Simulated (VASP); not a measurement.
# PIr2: does spin-orbit coupling change the cell?

Does spin-orbit coupling change the relaxed cell of PIr2? The starting structure is a measured crystal structure from the Crystallography Open Database. The first relaxation on each setting starts from this cell expanded by 3 % in volume.

Calculated with VASP 6.6.1; Kohn-Sham DFT with plane waves and PAW; PBEsol and PBEsol + spin-orbit coupling.

## Step 1: Starting point

It takes space group Fm-3m (No. 225, cubic). The conventional cell has a = 5.535 Å, b = 5.535 Å, c = 5.535 Å, α = 90.00°, β = 90.00°, γ = 90.00°. Ir has 4 P at 2.40 Å nearest. P has 8 Ir at 2.40 Å nearest. Farther neighbours are not listed.

## Step 2: Relaxation without spin-orbit coupling

This run starts from the cell of an earlier relaxation, which isn't shown; the restart sets up the plane waves anew.

File INCAR:

```
SYSTEM = PIr2
PREC = Accurate
ENCUT = 450
EDIFF = 1E-06
NELM = 100
ISMEAR = 1
SIGMA = 0.15
LREAL = .FALSE.
ALGO = Normal
GGA = PS
NBANDS = 17
LASPH = .TRUE.
LORBIT = 11
LWAVE = .FALSE.
LCHARG = .FALSE.
KPAR = 4
IBRION = 2
NSW = 50
ISIF = 3
EDIFFG = -0.006
```

File POSCAR:

```
PIr2
1.0
    0.0000000000      2.7699648035      2.7699648035
    2.7699648035      0.0000000000      2.7699648035
    2.7699648035      2.7699648035      0.0000000000
Ir P
2 1
Direct
    0.7500000000      0.7500000000      0.7500000000
    0.2500000000      0.2500000000      0.2500000000
    0.0000000000      0.0000000000      0.0000000000
```

File KPOINTS:

```
Automatic mesh
0
Gamma
10 10 10
0 0 0
```

PAW data sets: Ir and P (PBE family, release 64).

The run is started by

```console
mpirun -np 4 vasp_std
```

The log of the run:

```text
[banner, memory and clock lines left out]
running    4 mpi-ranks, on    1 nodes
 distrk:  each k-point on    1 cores,    4 groups
 distr:  one band on    1 cores,    1 groups

 POSCAR found type information on POSCAR IrP
 POSCAR found :  2 types and       3 ions
|                                                                             |
|               ----> ADVICE to this user running VASP <----                  |
|                                                                             |
|     You enforced a specific xc type in the INCAR file but a different       |
|     [... a line on the potential file left out ...]
|     I HOPE YOU KNOW WHAT YOU ARE DOING!                                     |
|                                                                             |

 LDA part: xc-table for (Slater+PW92), standard interpolation
 POSCAR, INCAR and KPOINTS ok, starting setup
 FFT: planning ... GRIDC
 FFT: planning ... GRID_SOFT
 FFT: planning ... GRID
 WAVECAR not read
 entering main loop
       N       E                     dE             d eps       ncg     rms          rms(c)
DAV:   1     0.167849389369E+03    0.16785E+03   -0.94317E+03  1598   0.112E+03
DAV:   2    -0.185776616004E+02   -0.18643E+03   -0.17760E+03  1604   0.334E+02
DAV:   3    -0.276814515899E+02   -0.91038E+01   -0.88522E+01  2121   0.757E+01
DAV:   4    -0.278589037373E+02   -0.17745E+00   -0.17708E+00  1954   0.108E+01
DAV:   5    -0.278625933615E+02   -0.36896E-02   -0.36871E-02  2219   0.145E+00    0.248E+01
DAV:   6    -0.268302514946E+02    0.10323E+01   -0.31349E+00  2310   0.197E+01    0.937E+00
DAV:   7    -0.267377201343E+02    0.92531E-01   -0.10094E-01  1888   0.257E+00    0.480E+00
DAV:   8    -0.267092900314E+02    0.28430E-01   -0.38688E-02  1846   0.112E+00    0.691E-01
DAV:   9    -0.267086693595E+02    0.62067E-03   -0.34187E-03  1944   0.436E-01    0.392E-01
DAV:  10    -0.267085358714E+02    0.13349E-03   -0.46639E-04  2166   0.239E-01    0.491E-02
DAV:  11    -0.267085214746E+02    0.14397E-04   -0.31844E-05  1996   0.529E-02    0.323E-02
DAV:  12    -0.267085207787E+02    0.69594E-06   -0.38916E-06  2046   0.112E-02
   1 F= -.26708521E+02 E0= -.26709797E+02  d E =-.267085E+02
 curvature:   0.00 expect dE= 0.000E+00 dE for cont linesearch  0.000E+00
 trial: gam= 0.00000 g(F)=  0.285E-48 g(S)=  0.120E-07 ort = 0.000E+00 (trialstep = 0.100E+01)
 search vector abs. value=  0.121E-07
 reached required accuracy - stopping structural energy minimisation
```

Elapsed: 5.8 s, on 4 MPI ranks of Intel Xeon Platinum 8559C (Emerald Rapids), shared host; peak memory 0.64 GiB; 20 s of CPU time.

The logs omit lines about the potential files and the build; timing stands in the text.

OUTCAR, selected parts (step 2):

```text
ion  position               nearest neighbor table
   1  0.750  0.750  0.750-   3 2.40   3 2.40   3 2.40   3 2.40   2 2.77   2 2.77   2 2.77   2 2.77
                             2 2.77   2 2.77
   2  0.250  0.250  0.250-   3 2.40   3 2.40   3 2.40   3 2.40   1 2.77   1 2.77   1 2.77   1 2.77
                             1 2.77   1 2.77
   3  0.000  0.000  0.000-   1 2.40   1 2.40   1 2.40   2 2.40   2 2.40   2 2.40   2 2.40   1 2.40

  LATTYP: Found a face centered cubic cell.
 ALAT       =     5.5399296070

 Subroutine GETGRP returns: Found 48 space group operations
 (whereof 48 operations were pure point group operations)

The static configuration has the point symmetry O_h .

 Found     47 irreducible k-points:

   k-points           NKPTS =     47   k-points in BZ     NKDIM =     47   number of bands    NBANDS=     17

   dimension x,y,z NGX =    28 NGY =   28 NGZ =   28
   dimension x,y,z NGXF=    56 NGYF=   56 NGZF=   56

   ENCUT  =  450.0 eV  33.07 Ry    5.75 a.u.   6.78  6.78  6.78*2*pi/ulx,y,z

   NELECT =      23.0000    total number of electrons

 k-points in reciprocal lattice and weights: Automatic mesh
   0.00000000  0.00000000  0.00000000       0.001
   0.10000000  0.00000000  0.00000000       0.008
   0.20000000  0.00000000  0.00000000       0.008
   0.30000000  0.00000000  0.00000000       0.008
   0.40000000  0.00000000  0.00000000       0.008
   0.50000000  0.00000000  0.00000000       0.004
   0.10000000  0.10000000  0.00000000       0.006
   0.20000000  0.10000000  0.00000000       0.024
   0.30000000  0.10000000  0.00000000       0.024
[...]
-0.30000000  0.40000000  0.20000000       0.024
  -0.30000000  0.50000000  0.20000000       0.012

 average (electrostatic) potential at core
       1 -48.4350       2 -48.4350       3 -80.1548

 E-fermi :   9.7568

 k-point     1 :       0.0000    0.0000    0.0000
  band No.  band energies     occupation
    ...
      5       3.8359      2.00000
      6       3.8359      2.00000
      7       9.2467      2.00002
      8       9.2467      2.00002
      9       9.2467      2.00002
     10      10.2083     -0.00018
     11      11.4019     -0.00000
     12      11.4019     -0.00000
     13      14.2202      0.00000
     14      14.2202      0.00000
    ...

 k-point     2 :       0.1000    0.0000    0.0000
  band No.  band energies     occupation
    ...
      5       3.9483      2.00000
      6       3.9483      2.00000
      7       8.9731      2.00000
      8       9.0738      2.00000
      9       9.0738      2.00000
     10      10.5324     -0.00000
     11      10.8858     -0.00000
     12      10.8858     -0.00000
     13      13.1972      0.00000
     14      14.1046      0.00000
    ...

 k-point     3 :       0.2000    0.0000    0.0000
  band No.  band energies     occupation
    ...
      5       4.2824      2.00000
      6       4.2824      2.00000
      7       8.3086      2.00000
      8       8.5792      2.00000
      9       8.5792      2.00000
     10       9.8656      0.06307
     11       9.8656      0.06305
     12      11.1106     -0.00000
     13      11.5321     -0.00000
     14      14.0877      0.00000
    ...

  Total       -0.0004987     -0.0004987     -0.0004987     -0.0000000      0.0000000      0.0000000
  in kB       -0.0187982     -0.0187982     -0.0187982     -0.0000000      0.0000000      0.0000000
  external PRESSURE =      -0.0187982 kB  Pullay stress =       0.0000000 kB

  energy-cutoff  :      450.00
  volume of cell :       42.51
      direct lattice vectors                 reciprocal lattice vectors
     0.000000000  2.769964804  2.769964804    -0.180507709  0.180507709  0.180507709
     2.769964804  0.000000000  2.769964804     0.180507709 -0.180507709  0.180507709
     2.769964804  2.769964804  0.000000000     0.180507709  0.180507709 -0.180507709

 POSITION                                       TOTAL-FORCE (eV/Angst)
 -----------------------------------------------------------------------------------
      4.15495      4.15495      4.15495        -0.000000      0.000000      0.000000
      1.38498      1.38498      1.38498         0.000000      0.000000     -0.000000
      0.00000      0.00000      0.00000         0.000000     -0.000000      0.000000
 -----------------------------------------------------------------------------------
    total drift:                                0.000000      0.000000     -0.000000

  FREE ENERGIE OF THE ION-ELECTRON SYSTEM (eV)
  ---------------------------------------------------
  free  energy   TOTEN  =       -26.7085207787 eV

  energy  without entropy=      -26.7123500477  energy(sigma->0) =      -26.70979720

 reached required accuracy - stopping structural energy minimisation

 total charge
# of ion       s       p       d       tot
------------------------------------------
    1        0.631   0.701   7.271   8.602
    2        0.631   0.701   7.271   8.602
    3        0.947   1.390   0.000   2.337
--------------------------------------------------
tot          2.208   2.793  14.541  19.542

[... 3 further parts left out ...]
```

CONTCAR:

```
PIr2
   1.00000000000000
     0.0000000000000000    2.7699648035000002    2.7699648035000002
     2.7699648035000002    0.0000000000000000    2.7699648035000002
     2.7699648035000002    2.7699648035000002    0.0000000000000000
  Ir              P
     2     1
Direct
     0.7500000000000000    0.7500000000000000    0.7500000000000000
     0.2500000000000000    0.2500000000000000    0.2500000000000000
     0.0000000000000000    0.0000000000000000    0.0000000000000000
```

This run has no spin polarisation. Its electron count is odd, so without a moment it is a metal by construction. The PAW data sets were made with PBE, which is usual practice but a small mismatch for other functionals. The run keeps the 48 symmetry operations of its start, so it cannot find a distortion of lower symmetry.

Without spin-orbit coupling the relaxed cell holds 14.169 Å³ an atom, with a = 5.540 Å.

## Step 3: Relaxation with spin-orbit coupling

Against step 2 the input has LNONCOLLINEAR = .TRUE., MAGMOM = 0 0 0 0 0 0 0 0 0, GGA_COMPAT = .FALSE. and LSORBIT = .TRUE. (also changed: NBANDS and LMAXMIX). This run starts from the cell of an earlier relaxation, which isn't shown; the restart sets up the plane waves anew.

Edit INCAR of step 2 so:

```diff
@@ -10,4 +10,9 @@
 GGA = PS
-NBANDS = 17
+LNONCOLLINEAR = .TRUE.
+MAGMOM = 0 0 0 0 0 0 0 0 0
+NBANDS = 34
+GGA_COMPAT = .FALSE.
 LASPH = .TRUE.
+LSORBIT = .TRUE.
+LMAXMIX = 4
 LORBIT = 11
```

File POSCAR:

```
PIr2
1.0
    0.0000000000      2.7709687092      2.7709687092
    2.7709687092      0.0000000000      2.7709687092
    2.7709687092      2.7709687092      0.0000000000
Ir P
2 1
Direct
    0.7500000000      0.7500000000      0.7500000000
    0.2500000000      0.2500000000      0.2500000000
    0.0000000000      0.0000000000      0.0000000000
```

KPOINTS is that of step 2.

The run is started by

```console
mpirun -np 4 vasp_ncl
```

The log of the run:

```text
[banner, memory and clock lines left out]
running    4 mpi-ranks, on    1 nodes
[...]
[... a notice as in an earlier step ...]

 LDA part: xc-table for (Slater+PW92), standard interpolation
 POSCAR, INCAR and KPOINTS ok, starting setup
[...]
entering main loop
       N       E                     dE             d eps       ncg     rms          rms(c)
DAV:   1     0.199720165193E+03    0.19972E+03   -0.91331E+03  3196   0.116E+03
DAV:   2    -0.159273182217E+02   -0.21565E+03   -0.19985E+03  3200   0.368E+02
DAV:   3    -0.280779042882E+02   -0.12151E+02   -0.11490E+02  3992   0.920E+01
DAV:   4    -0.285238881426E+02   -0.44598E+00   -0.44239E+00  4008   0.173E+01
[...]
DAV:  11    -0.273855748052E+02    0.53810E-04   -0.14665E-04  3958   0.165E-01    0.318E-02
DAV:  12    -0.273855714333E+02    0.33719E-05   -0.25296E-05  3840   0.373E-02    0.146E-02
DAV:  13    -0.273855714058E+02    0.27479E-07   -0.64093E-07  2944   0.726E-03
   1 F= -.27385571E+02 E0= -.27386186E+02  d E =-.273856E+02  mag=    -0.0000     0.0000    -0.0000
[...]
reached required accuracy - stopping structural energy minimisation
```

Elapsed: 29 s, on 4 MPI ranks; peak memory 1.2 GiB.

OUTCAR, selected parts (step 3):

```text
  Total       -0.0020626     -0.0020626     -0.0020626      0.0000000      0.0000000      0.0000000
  in kB       -0.0776625     -0.0776625     -0.0776625      0.0000000      0.0000000      0.0000000
  external PRESSURE =      -0.0776625 kB  Pullay stress =       0.0000000 kB

 POSITION                                       TOTAL-FORCE (eV/Angst)
 -----------------------------------------------------------------------------------
      4.15645      4.15645      4.15645         0.000000      0.000000      0.000000
      1.38548      1.38548      1.38548        -0.000000     -0.000000     -0.000000
      0.00000      0.00000      0.00000        -0.000000     -0.000000     -0.000000
 -----------------------------------------------------------------------------------
    total drift:                                0.000000      0.000000     -0.000000

  FREE ENERGIE OF THE ION-ELECTRON SYSTEM (eV)
  ---------------------------------------------------
  free  energy   TOTEN  =       -27.3855714058 eV

  energy  without entropy=      -27.3874145013  energy(sigma->0) =      -27.38618577

 magnetization (x)
# of ion       s       p       d       tot
------------------------------------------
    1        0.000   0.000   0.000   0.000
    2       -0.000  -0.000   0.000   0.000
    3       -0.000  -0.000   0.000  -0.000
--------------------------------------------------
tot         -0.000   0.000   0.000   0.000

 magnetization (y)
# of ion       s       p       d       tot
------------------------------------------
    1        0.000   0.000   0.000   0.000
    2        0.000   0.000   0.000   0.000
    3       -0.000  -0.000   0.000  -0.000
--------------------------------------------------
tot          0.000   0.000   0.000   0.000

 magnetization (z)
# of ion       s       p       d       tot
------------------------------------------
    1       -0.000   0.000   0.000   0.000
    2       -0.000   0.000   0.000   0.000
    3       -0.000  -0.000   0.000  -0.000
--------------------------------------------------
tot         -0.000   0.000   0.000   0.000

[... 1 part as in an earlier step ...]

[... 3 further parts left out ...]
[key lines of the parts left out:]
E-fermi :   9.7628
```

With spin-orbit coupling the relaxed cell holds 14.184 Å³ an atom, with a = 5.542 Å.

## Step 4: All runs side by side

| run | volume (Å³/atom) | a (Å) | pressure left (GPa) | core minutes |
| --- | --- | --- | --- | --- |
| without spin-orbit coupling | 14.169 | 5.5399 | -0.002 | 1.63 |
| with spin-orbit coupling | 14.184 | 5.5419 | -0.008 | 7.07 |

Core minutes are wall time times ranks, summed over the relaxations behind a row (those for a bulk modulus apart), on shared hosts.

## Step 5: What came out

```yaml
volume_without_spin_orbit_coupling: 14.169 Å³/atom
volume_with_spin_orbit_coupling: 14.184 Å³/atom
```

**Reading.** The run with spin-orbit coupling gives a volume +0.11 % from the one without. The relaxations stop with -0.002 and -0.008 GPa left; at a bulk modulus of 50 GPa, to name a scale, that difference alone shifts the volume by 0.01 %. The k mesh isn't tested here. GGA_COMPAT also differs between the two, which alone can make a change this small. Further runs on this material are not shown.

[Lines on the potential files, build, host, timing and source positions are cut from VASP's logs without a mark.]

[Logs are printed without paths, hosts, clocks, repeated set-up lines and the standing remarks that a program may print on its own settings, such as how far it seeks lower states.]

[Hosts, paths, dates, database ids (printed as entryN), source tags and the programs' standing remarks are cut or masked in the printed files.]
